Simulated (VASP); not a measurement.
## GaP: dielectric tensor by level

How does screening in GaP follow the gap? The cell is of the zinc-blende type, one of the forms listed for this formula. The start is a cell from a database of measured crystal structures.

Main program and level: VASP 6.6.1; LDA; plane waves and PAW (Ga_d, P).

## (1) The structure

The structure is cubic, space group F-43m (No. 216). Conventional cell: a = 5.451 Å, b = 5.451 Å, c = 5.451 Å, α = 90.00°, β = 90.00°, γ = 90.00°. Ga has 4 P at 2.36 Å nearest. P has 4 Ga at 2.36 Å nearest. Farther neighbours are not listed.

## (2) Ground state

A ground-state run shows first whether the cell has a gap, which the response steps need; its size sets how fine their mesh has to be.

Input file INCAR:

```
SYSTEM = GaP
PREC = Accurate
ENCUT = 400
EDIFF = 1E-07
NELM = 100
ISMEAR = 0
SIGMA = 0.01
LREAL = .FALSE.
ALGO = Normal
GGA = CA
NBANDS = 15
LORBIT = 11
LWAVE = .FALSE.
LCHARG = .FALSE.
KPAR = 4
```

Input file POSCAR:

```
GaP
1.0
    0.0000000000      2.7252500000      2.7252500000
    2.7252500000      0.0000000000      2.7252500000
    2.7252500000      2.7252500000      0.0000000000
Ga P
1 1
Direct
    0.0000000000      0.0000000000      0.0000000000
    0.7500000000      0.7500000000      0.7500000000
```

Input file KPOINTS:

```
Automatic mesh
0
Gamma
10 10 10
0 0 0
```

Potentials, in the order of the species: Ga_d and P (PBE family, release 64).

Run with:

```
mpirun -np 4 vasp_std
```

What it wrote:

```text
[banner, memory and clock lines left out]
running    4 mpi-ranks, on    1 nodes
 distrk:  each k-point on    1 cores,    4 groups
 distr:  one band on    1 cores,    1 groups

 POSCAR found type information on POSCAR GaP
 POSCAR found :  2 types and       2 ions
|                                                                             |
|               ----> ADVICE to this user running VASP <----                  |
|                                                                             |
|     You enforced a specific xc type in the INCAR file but a different       |
|     [... a line on the potential file left out ...]
|     I HOPE YOU KNOW WHAT YOU ARE DOING!                                     |
|                                                                             |

 LDA part: xc-table for (Slater(with rela. corr.)+CA(PZ))
 , standard interpolation
 POSCAR, INCAR and KPOINTS ok, starting setup
 FFT: planning ... GRIDC
 FFT: planning ... GRID_SOFT
 FFT: planning ... GRID
 WAVECAR not read
 entering main loop
       N       E                     dE             d eps       ncg     rms          rms(c)
DAV:   1     0.709146548157E+02    0.70915E+02   -0.80236E+03  1474   0.149E+03
DAV:   2    -0.531897197044E+01   -0.76234E+02   -0.72867E+02  1578   0.281E+02
DAV:   3    -0.107267973117E+02   -0.54078E+01   -0.53911E+01  1739   0.640E+01
DAV:   4    -0.108127582630E+02   -0.85961E-01   -0.85939E-01  1791   0.870E+00
DAV:   5    -0.108144804984E+02   -0.17222E-02   -0.17221E-02  1813   0.103E+00    0.352E+00
DAV:   6    -0.105396566947E+02    0.27482E+00   -0.42833E-01  2199   0.128E+01    0.213E+00
DAV:   7    -0.104962170484E+02    0.43440E-01   -0.82603E-02  1860   0.223E+00    0.873E-01
DAV:   8    -0.104911619162E+02    0.50551E-02   -0.12496E-02  1795   0.126E+00    0.160E-01
DAV:   9    -0.104911521199E+02    0.97963E-05   -0.10525E-03  2132   0.458E-01    0.406E-02
DAV:  10    -0.104911556966E+02   -0.35767E-05   -0.44326E-05  1830   0.572E-02    0.175E-02
DAV:  11    -0.104911618956E+02   -0.61991E-05   -0.50637E-06  1715   0.298E-02    0.508E-03
DAV:  12    -0.104911617985E+02    0.97131E-07   -0.35369E-07  1753   0.628E-03
   1 F= -.10491162E+02 E0= -.10491162E+02  d E =-.103405E-49
```

Elapsed: 10 s, on 4 MPI ranks of Intel Xeon Platinum 8488C (Sapphire Rapids), shared host; peak memory 0.53 GiB; 23 s of CPU time.

Lines that name or quote the potential files are left out of all logs, and their timing lines are given in words.

OUTCAR, selected parts (step 2):

```text
ion  position               nearest neighbor table
   1  0.000  0.000  0.000-   2 2.36   2 2.36   2 2.36   2 2.36
   2  0.750  0.750  0.750-   1 2.36   1 2.36   1 2.36   1 2.36

  LATTYP: Found a face centered cubic cell.
 ALAT       =     5.4505000000

 Subroutine GETGRP returns: Found 24 space group operations
 (whereof 24 operations were pure point group operations)

The static configuration has the point symmetry T_d .

 Found     47 irreducible k-points:

   k-points           NKPTS =     47   k-points in BZ     NKDIM =     47   number of bands    NBANDS=     15

   dimension x,y,z NGX =    28 NGY =   28 NGZ =   28
   dimension x,y,z NGXF=    56 NGYF=   56 NGZF=   56

   ENCUT  =  400.0 eV  29.40 Ry    5.42 a.u.   6.29  6.29  6.29*2*pi/ulx,y,z

   NELECT =      18.0000    total number of electrons

 k-points in reciprocal lattice and weights: Automatic mesh
   0.00000000  0.00000000  0.00000000       0.001
   0.10000000  0.00000000  0.00000000       0.008
   0.20000000  0.00000000  0.00000000       0.008
   0.30000000  0.00000000  0.00000000       0.008
   0.40000000  0.00000000  0.00000000       0.008
   0.50000000  0.00000000  0.00000000       0.004
   0.10000000  0.10000000  0.00000000       0.006
   0.20000000  0.10000000  0.00000000       0.024
   0.30000000  0.10000000  0.00000000       0.024
[...]
-0.30000000  0.40000000  0.20000000       0.024
  -0.30000000  0.50000000  0.20000000       0.012

 average (electrostatic) potential at core
       1 -65.0184       2 -83.3548

 E-fermi :   4.5301

 k-point     1 :       0.0000    0.0000    0.0000
  band No.  band energies     occupation
    ...
      5     -10.0779      2.00000
      6      -8.0946      2.00000
      7       4.4281      2.00000
      8       4.4281      2.00000
      9       4.4281      2.00000
     10       6.0668      0.00000
     11       8.2319      0.00000
     12       8.2319      0.00000
     13       8.2319      0.00000
     14      12.9161      0.00000
    ...

 k-point     2 :       0.1000    0.0000    0.0000
  band No.  band energies     occupation
    ...
      5     -10.0780      2.00000
      6      -7.9639      2.00000
      7       3.2034      2.00000
      8       4.2700      2.00000
      9       4.2700      2.00000
     10       6.6709      0.00000
     11       8.4721      0.00000
     12       8.4721      0.00000
     13       8.5382      0.00000
     14      13.5575      0.00000
    ...

 k-point     3 :       0.2000    0.0000    0.0000
  band No.  band energies     occupation
    ...
      5     -10.0777      2.00000
      6      -7.5845      2.00000
      7       1.3797      2.00000
      8       3.9291      2.00000
      9       3.9291      2.00000
     10       6.6042      0.00000
     11       8.9357      0.00000
     12       8.9357      0.00000
     13       9.8316      0.00000
     14      13.3194      0.00000
    ...

  Total       -0.6888216     -0.6888216     -0.6888216      0.0000000      0.0000000     -0.0000000
  in kB      -27.2626664    -27.2626664    -27.2626664      0.0000000      0.0000000     -0.0000000
  external PRESSURE =     -27.2626664 kB  Pullay stress =       0.0000000 kB

  energy-cutoff  :      400.00
  volume of cell :       40.48
      direct lattice vectors                 reciprocal lattice vectors
     0.000000000  2.725250000  2.725250000    -0.183469406  0.183469406  0.183469406
     2.725250000  0.000000000  2.725250000     0.183469406 -0.183469406  0.183469406
     2.725250000  2.725250000  0.000000000     0.183469406  0.183469406 -0.183469406

 POSITION                                       TOTAL-FORCE (eV/Angst)
 -----------------------------------------------------------------------------------
      0.00000      0.00000      0.00000         0.000000      0.000000      0.000000
      4.08788      4.08788      4.08788        -0.000000     -0.000000     -0.000000
 -----------------------------------------------------------------------------------
    total drift:                               -0.000001     -0.000001     -0.000001

  FREE ENERGIE OF THE ION-ELECTRON SYSTEM (eV)
  ---------------------------------------------------
  free  energy   TOTEN  =       -10.4911617985 eV

  energy  without entropy=      -10.4911617985  energy(sigma->0) =      -10.49116180

 total charge
# of ion       s       p       d       tot
------------------------------------------
    1        0.871   0.850  10.012  11.733
    2        1.016   1.499   0.000   2.516
--------------------------------------------------
tot          1.887   2.349  10.012  14.248

[... 3 further parts left out ...]
```

The gap is read on the k-mesh alone, so it is an upper bound where the band edges lie off the mesh. The PAW data sets were made with PBE, though LDA sets exist; this is a small mismatch.

This step gave:

```yaml
free_energy_toten: -10.49 eV
fermi_energy: 4.530 eV
pressure: -2.726 GPa
gap_on_the_k_mesh: 1.459 eV
least_direct_gap_on_the_k_mesh: 1.639 eV
```

The cell has a gap of 1.46 eV on this mesh and a pressure of -2.7 GPa, which holds the misfit of the given cell and coordinates with this functional, and any error of cutoff, mesh and data sets. Spin-orbit coupling is left out, which can shift or reorder these edges.

[end of part 1 of 4]

[Lines on the potential files, build, host, timing and source positions are cut from VASP's logs without a mark.]

[Logs are printed without paths, hosts, clocks, repeated set-up lines and the standing remarks that a program may print on its own settings, such as how far it seeks lower states.]

[Hosts, paths, dates, database ids (printed as entryN), source tags and the programs' standing remarks are cut or masked in the printed files.]
